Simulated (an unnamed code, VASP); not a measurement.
# Te (Tellurium): VASP beside the unnamed code, part 2 of 2

Wanted: the spread between two codes on one cell, functional and k mesh.

VASP 6.6.1 and the unnamed code.

So far: Starting point; VASP: band structure, B3LYP.

The database entry behind the starting cell differs from later determinations by our own check (inner coordinate of an old entry), so it need not match the best structure at ambient conditions.

**3. The unnamed code: band structure, B3LYP**

Level of this step: the unnamed code beside VASP: Kohn-Sham DFT, plane waves, B3LYP (unnamed code).

The unnamed code runs on its default PAW (the set named soft_2) files.

The same cell, functional (in two slightly different forms), mesh and smearing now go to the unnamed code, which takes its cutoff from its data sets.

Input file input.yaml:

```yaml
crystal:
  lattice:
    - [4.454, 0.0, 0.0]
    - [-2.227, 3.8572771485, 0.0]
    - [0.0, 0.0, 5.924]
  atoms:
    - { symbol: Te, position: [0.269, 0.0, 0.3333333333] }
    - { symbol: Te, position: [0.0, 0.269, 0.6666666667] }
    - { symbol: Te, position: [0.731, 0.731, 0.0] }
hamiltonian:
  xc: b3lyp
  pseudopotentials: { kind: paw }
kpoints:
  mp_grid: { grid: [4, 4, 3] }
  band_path:
    path:
      - [0.0, 0.0, 0.0]
      - [0.4, 0.0, 0.0]
      - [0.4, 0.2, 0.0]
      - [0.2, 0.2, 0.0]
      - [0.0, 0.0, 0.1]
      - [0.0, 0.0, 0.5]
      - [0.4, 0.0, 0.5]
      - [0.4, 0.2, 0.5]
      - [0.36667, 0.26667, 0.5]
      - [0.33333, 0.33333, 0.5]
      - [0.2, 0.2, 0.5]
      - [0.5, 0.0, 0.4]
      - [0.33333, 0.33333, 0.0]
      - [0.33333, 0.33333, 0.5]
    npoints: 1
scf:
  occupations: { method: gaussian, width: 0.02 }
  n_extra_bands: 7
output:
  forces: true
  stress: true
  eigenvalues: true
```

On the command line:

```console
dft run input.yaml --threads 4 --pin off --max-ram 9216MiB --backend cpu --events-out ev --progress --plain --runs-dir out
```

Numbers of over 12 decimals in the logs are rounded to 6 here.

The program printed:

```text
Warning: output.stress: scf.convergence.dr2_threshold = 1e-7 eV (the SCF's general default) is looser than the 3e-10 eV advised for a printed stress (1e-10 eV for each atom of the cell: 3). What an SCF threshold leaves in a stress goes as its square root, and in the free energy as the threshold itself, and one threshold admits the most on a small cell: [figures from the program's tests cut] Set scf.convergence.dr2_threshold to 3e-10 eV or tighter. The threshold is an SCF's pass mark: one that does not reach it within its budget of iterations ends unconverged, or closes short of it on a stop that the run arms, and scf.convergence.dr2_threshold's page says what that costs each kind of run
Warning: output.stress: scf.exx.energy_threshold = 1e-6 eV is looser than the 3e-8 eV advised for a stress under a hybrid functional (1e-8 eV for each atom of the cell: 3). Every SCF of the exchange loop can meet its threshold on dr2 while the loop round them stops early: no threshold on dr2 bounds what that leaves in the stress. Set scf.exx.energy_threshold to 3e-8 eV or tighter. The threshold is the loop's pass mark: a loop that does not reach it within its budget of cycles ends unconverged, and scf.exx.energy_threshold's page has the law
scf.n_extra_bands = 7 over 24 filled bands (N_el = 48.0): the run solves 31 bands
Engine: dft, x86_64-unknown-linux-gnu
Pseudopotentials: kind: paw
Pseudopotential: Te, paw, valence charge 16, recommended cutoff 420 eV (normal), Te.paw
Functional definition: B3LYP
  parameter a0 = 0.2
  parameter ax = 0.72
  parameter ac = 0.81
  exchange = (1 - a0 - ax)*slater_x + ax*b88_x + a0*exact_x
  correlation = (1 - ac)*vwn_rpa_c + ac*lyp_c
Crystal: 3 atoms, lattice volume = 101.776 Å³
Basis set: ecut = 420 eV, 1993 PW (Γ), exchange–correlation on 60×60×80 points (8 copies of the dense FFT grid, shifted against one another)
Bands: 31, of which v1, the nominal top of the filled ones, is band 24 counted from 1 (23 counted from 0)
Symmetry: 6 space group operations
Space group: P3121 (ITA 152), of the structure as read, at distance tolerance 4.7e-5 Å
k-points: 9 of 48 (time reversal used)
Non-local potential: Te, projectors of the file, l = 0: 2, l = 1: 2, l = 2: 2, l = 3: 2
PAW form: soft (Blöchl's): semilocal exchange-correlation on the pseudo side does not see the compensation charge
PAW frozen core: Te, regenerated for the run's functional, and the local potential with it (the file was generated under x = pbe(κ = 0.804, μ = 0.219515), c = pbe(β = 0.066725))
PAW one-centre angular grid: Te, 590 points (default); XC on 64 Gauss nodes
Initial density: superposition of atomic densities (neutral atoms: chi_scale 0, normalization atom), corrected by the library's trained network
Initial wavefunctions: pseudopotential atomic-orbital guess
Functional: x = 0.1 slater + 0.9 b88, c = 0.19 vwn_rpa + 0.81 lyp, warm-up for x = 0.08 slater + 0.72 b88 + 0.2 exact, c = 0.19 vwn_rpa + 0.81 lyp
SCF iter   1: F=—  HF=-20974.973292 eV  |F-HF|=—  |Δ(HF+E_count)|=         —  Δρ=5.17e-3  dr2=3.10e-2  ethr=1.77e-3  ⟨swp⟩=12.0  Hψ=1237  notcnv=0
preconditioner: auto → none  [insulator: Δε(μ)=0.836 eV  Ē_g=9.998 eV  σ=0.020 eV  W_gap=1.00  n_scr=22 (ndim 8)  ℏωp=15.6 eV  f_vac=0.027  D(μ)=0.00/eV (n_scr^D=0)]
SCF iter   2: F=—  HF=-20974.963881 eV  |F-HF|=—  |Δ(HF+E_count)|=   9.41e-3  Δρ=2.16e-3  dr2=3.75e-3  ethr=6.45e-5  ⟨swp⟩=4.4  Hψ=700  notcnv=0  defer=24
iter 3 solved again at ethr=1.48e-7 eV; its pass at ethr=7.82e-6 eV (dr2=7.12e-5 eV) is discarded
SCF iter   3: F=—  HF=-20974.962791 eV  |F-HF|=—  |Δ(HF+E_count)|=   1.09e-3  Δρ=2.28e-4  dr2=6.90e-5  ethr=1.48e-7  ⟨swp⟩=4.3  Hψ=1340  notcnv=0  defer=5
SCF iter   4: F=-20974.962773 eV  HF=-20974.962771 eV  |F-HF|=2.29e-6  |Δ(HF+E_count)|=   1.98e-5  Δρ=8.06e-5  dr2=3.40e-6  ethr=1.44e-7  ⟨swp⟩=3.2  Hψ=730  notcnv=0  defer=3
SCF 1 stopped early in 4 iterations: F = -20974.962773 eV  dr2 = 3.40e-6
  greatest PAW one-centre occupation: 0.999 electrons in one spin orbital (limit 2), on the Te atom at site 2 (counted from 0), in its partial waves of l = 2
Initial density: handed on by an earlier stage of this run
Initial wavefunctions: those handed on with the density
Functional: x = 0.08 slater + 0.72 b88 + 0.2 exact, c = 0.19 vwn_rpa + 0.81 lyp
Frozen-core exchange: fock
SCF iter   1: F=—  HF=-20984.530686 eV  |F-HF|=—  |Δ(HF+E_count)|=         —  Δρ=3.46e-3  dr2=8.69e-3  ethr=7.09e-8  ⟨swp⟩=11.9  Hψ=1500  notcnv=0
preconditioner: auto → none  [insulator: Δε(μ)=1.639 eV  Ē_g=11.478 eV  σ=0.020 eV  W_gap=1.00  n_scr=22 (ndim 8)  ℏωp=15.6 eV  f_vac=0.033  D(μ)=0.00/eV (n_scr^D=0)]
SCF iter   2: F=—  HF=-20984.527977 eV  |F-HF|=—  |Δ(HF+E_count)|=   2.71e-3  Δρ=1.37e-3  dr2=3.66e-3  ethr=7.09e-8  ⟨swp⟩=5.0  Hψ=1051  notcnv=0
SCF iter   3: F=—  HF=-20984.540345 eV  |F-HF|=—  |Δ(HF+E_count)|=   1.24e-2  Δρ=9.82e-4  dr2=9.64e-4  ethr=7.09e-8  ⟨swp⟩=4.9  Hψ=1034  notcnv=0
SCF iter   4: F=—  HF=-20984.540145 eV  |F-HF|=—  |Δ(HF+E_count)|=   2.01e-4  Δρ=9.79e-5  dr2=1.56e-4  ethr=7.09e-8  ⟨swp⟩=4.0  Hψ=839  notcnv=0
SCF iter   5: F=—  HF=-20984.540772 eV  |F-HF|=—  |Δ(HF+E_count)|=   6.27e-4  Δρ=1.63e-4  dr2=3.09e-5  ethr=1.36e-8  ⟨swp⟩=4.4  Hψ=812  notcnv=0
SCF iter   6: F=-20984.540809 eV  HF=-20984.540810 eV  |F-HF|=7.32e-7  |Δ(HF+E_count)|=   3.82e-5  Δρ=4.94e-5  dr2=4.99e-6  ethr=1.36e-8  ⟨swp⟩=4.0  Hψ=661  notcnv=0  defer=1
SCF 2 stopped early in 6 iterations: F = -20984.540809 eV  dr2 = 4.99e-6
  Residual-converged pass: ⟨swp⟩=4.0  Hψ=777  notcnv=0  max |occ|·‖R‖ = 6.1e-6 eV (tolerance 6.7e-6 eV)  dr2=4.95e-6  dr2_onsite=4.55e-8  max |Δocc| = 0.0e0
hybrid outer 1: dexx = +1.601e-2 eV, tail = 8.90e-5 eV
Frozen-core exchange: fock
SCF iter   1: F=—  HF=-20984.540893 eV  |F-HF|=—  |Δ(HF+E_count)|=         —  Δρ=2.53e-5  dr2=6.79e-7  ethr=9.27e-7  ⟨swp⟩=4.4  Hψ=610  notcnv=0
preconditioner: auto → none  [insulator: Δε(μ)=1.699 eV  Ē_g=11.499 eV  σ=0.020 eV  W_gap=1.00  n_scr=22 (ndim 8)  ℏωp=15.6 eV  f_vac=0.032  D(μ)=0.00/eV (n_scr^D=0)]
SCF iter   2: F=—  HF=-20984.540893 eV  |F-HF|=—  |Δ(HF+E_count)|=   2.86e-7  Δρ=1.05e-5  dr2=1.87e-7  ethr=1.15e-9  ⟨swp⟩=4.0  Hψ=852  notcnv=0
SCF iter   3: F=—  HF=-20984.540894 eV  |F-HF|=—  |Δ(HF+E_count)|=   4.93e-7  Δρ=5.36e-6  dr2=2.41e-8  ethr=1.23e-10  ⟨swp⟩=4.9  Hψ=798  notcnv=0  defer=3
SCF iter   4: F=-20984.540894 eV  HF=-20984.540894 eV  |F-HF|=3.27e-11  |Δ(HF+E_count)|=   1.51e-8  Δρ=1.58e-6  dr2=1.79e-9  ethr=4.19e-11  ⟨swp⟩=4.0  Hψ=608  notcnv=0  defer=9
SCF 3 converged in 4 iterations: F = -20984.540894 eV  dr2 = 1.79e-9
  Residual-converged pass: ⟨swp⟩=4.0  Hψ=770  notcnv=0  max |occ|·‖R‖ = 5.0e-7 eV (tolerance 5.4e-7 eV)  dr2=1.78e-9  dr2_onsite=5.72e-10  max |Δocc| = 0.0e0
  greatest PAW one-centre occupation: 0.999 electrons in one spin orbital (limit 2), on the Te atom at site 0 (counted from 0), in its partial waves of l = 2
hybrid outer 2: dexx = +7.092e-7 eV, tail = 1.66e-8 eV, Δε = 1.56e-3 eV (about 4.98e-5 eV left of the loop's levels), ΔF = 1.83e-3 eV/Å (tail 5.20e-4)
NSCF: frozen V_eff on 14 k-points
hybrid SCF converged: 2 outer / 10 inner (+4 warm-up), last move |dexx| = 7.09e-7 eV, tail = 1.66e-8 eV
Stability not checked: this state was not tested for a lower state beside it, because the functional holds exact exchange (a hybrid, or Hartree-Fock), whose exchange loop this test does not read (fock_operator; see scf.lower_state_search)
Free energy (F): -20984.540894 eV
Frozen-core exchange: fock
Harris-Foulkes:  -20984.540894 eV  (|F-HF|=3.27e-11)
Internal energy: -20984.540894 eV  (E = F + TS)
E sigma→0 (E₀):  -20984.540894 eV
Fermi energy:    9.028248 eV
--- Per-component energies (eV) ---
  E_band       = -882.767803
  E_kinetic    = 543.217742
  E_local      = -3824.869294  (includes V_loc(G=0)·N_el)
  E_nonlocal   = -936.834760
  E_hartree    = 2438.588563
  E_xc         = -304.358993
  E_vxc        = -252.173269  (∫ρ·V_xc dr)
  E_exx        = -123.874634  (= α·E_x^exact, valence–valence)
  E_paw        = -13975.744892  (= ΣΔE_a)
  E_vpaw       = -1041.535828  (= ΣTr[D̂ρ^β])
  E_aug_tail   = -0.000612  (compensation charges beyond the density's cutoff)
  E_ewald      = -4800.294125
  E_core_change = -0.369890  (= ΣΔE_core)
  E_smearing   = -0.000000  (= −TS)
  E_closure    = 0.000001  (closes the sum)
  Σ components = -20984.540894   (vs F -20984.540894, Δ=3.64e-12)
--- Forces (eV/Å), atoms counted from 1 ---
  atom   1  Te    -0.24974090     0.00000000     0.00000000
  atom   2  Te     0.12487045    -0.21628196     0.00000000
  atom   3  Te     0.12487045     0.21628196     0.00000000
  max |Σ_I F_I| component: 2.78e-17 eV/Å
--- Stress (GPa, compression-positive) ---
        3.637011       0.000000       0.000000
        0.000000       3.637011       0.000000
        0.000000       0.000000       2.706230
  P = ⅓ Tr σ = 3.3268 GPa (33.268 kbar)
--- Band table (eV; the first three rows and the last of 9) ---
  k-point 0: bands = [... 20 lower, 5.5473, 6.6117, 6.6117, 7.4513, 10.3552, 10.3552, 11.0398, 14.7269, ... 3 higher]
  k-point 1: bands = [... 20 lower, 5.6972, 6.8437, 7.0715, 7.4170, 9.8779, 9.9015, 10.2363, 13.9349, ... 3 higher]
  k-point 2: bands = [... 20 lower, 4.7564, 6.8606, 7.3969, 7.5369, 10.1963, 10.4307, 11.2449, 13.5024, ... 3 higher]
  k-point 8: bands = [... 20 lower, 4.0449, 5.9154, 7.4305, 8.1782, 10.0559, 10.9341, 12.0874, 14.5625, ... 3 higher]
```

It took 30 s on 4 threads of Intel Xeon 6975P-C (Granite Rapids), shared host; peak memory 1 GiB.

**4. Side by side**

Known differences besides the PAW data sets themselves: exact exchange at q = 0 is treated differently, which shows on coarse meshes; VASP keeps PBE cores, the unnamed code makes them for the functional; the data sets hold 48 valence electrons in the unnamed code (default PAW (the set named soft_2) files) and 18 in VASP; the cutoff is 420 eV in the unnamed code and 400 eV in VASP; VASP's log shows a relativistic correction to its local exchange, the unnamed code's none; VASP takes a coarser grid for exact exchange (PRECFOCK = Fast). Total energies have different zeros and are not compared.

Compared:

```csv
quantity,unnamed code,VASP,difference
gap over the path points (eV),0.958,0.907,+0.050
```

Forces (eV/Å; atoms numbered as in POSCAR):

```csv
atom,"unnamed code x, y, z","VASP x, y, z"
Te1,"-0.250, 0.000, 0.000","-0.250, 0.000, 0.000"
Te2,"0.125, -0.216, 0.000","0.125, -0.216, 0.000"
Te3,"0.125, 0.216, 0.000","0.125, 0.216, 0.000"
```

Levels at points of the path, from each program's valence-band top (eV; 4 filled, then empty):

```csv
k (reciprocal lattice),unnamed code,VASP
0.000 0.000 0.000,-2.95 -1.89 -1.89 -1.05 1.86 1.86 2.54,-2.97 -1.91 -1.91 -1.06 1.86 1.86 2.57
0.400 0.000 0.000,-4.08 -3.25 -1.09 -0.95 1.69 1.82 4.26,-4.09 -3.25 -1.09 -0.94 1.67 1.80 4.24
0.400 0.200 0.000,-3.71 -3.65 -2.34 -2.34 2.97 3.29 4.44,-3.72 -3.66 -2.35 -2.35 2.97 3.31 4.47
0.200 0.200 0.000,-3.40 -2.36 -1.90 -1.84 2.71 2.84 3.10,-3.42 -2.37 -1.91 -1.85 2.71 2.83 3.11
0.000 0.000 0.100,-2.80 -1.86 -1.82 -1.05 1.78 1.79 2.44,-2.82 -1.88 -1.85 -1.06 1.78 1.80 2.46
0.000 0.000 0.500,-2.95 -1.57 -1.18 -1.18 1.27 1.36 1.36,-2.95 -1.57 -1.19 -1.19 1.28 1.34 1.34
0.400 0.000 0.500,-3.81 -2.63 -2.31 -0.64 2.01 2.82 3.42,-3.82 -2.64 -2.32 -0.64 1.99 2.82 3.44
0.400 0.200 0.500,-4.99 -1.38 -1.03 -0.05 1.41 2.29 2.71,-5.00 -1.38 -1.04 -0.05 1.38 2.30 2.71
0.367 0.267 0.500,-5.32 -1.15 -0.39 0.00 1.16 2.17 2.36,-5.33 -1.15 -0.40 0.00 1.12 2.17 2.36
0.333 0.333 0.500,-5.49 -1.07 -0.02 -0.02 0.96 2.18 2.18,-5.50 -1.07 -0.02 -0.02 0.91 2.18 2.18
```

The forces differ by 0.1 meV/Å r.m.s., which is 0.1 % of the r.m.s. force of 0.14 eV/Å (both taken over all components). Among the levels compared (up to four filled and three empty ones at each point), filled levels agree within 26 meV and empty ones within 50 meV.

**5. Results**

```yaml
difference_in_gap_over_the_path_points_band_structure_b3lyp: 0.050 eV
```

The difference in gap over the path points is 0.050 eV (band structure, B3LYP), within the 0.08 eV picked in this series as the mark of a large difference. How closely two codes agree says nothing of how well the functional describes the real material.

[Lines on the potential files, build, host, timing and source positions are cut from VASP's logs without a mark.]

[Logs are printed without paths, hosts, clocks, repeated set-up lines and the standing remarks that a program may print on its own settings, such as how far it seeks lower states.]

[Hosts, paths, dates, database ids (printed as entryN), source tags and the programs' standing remarks are cut or masked in the printed files.]
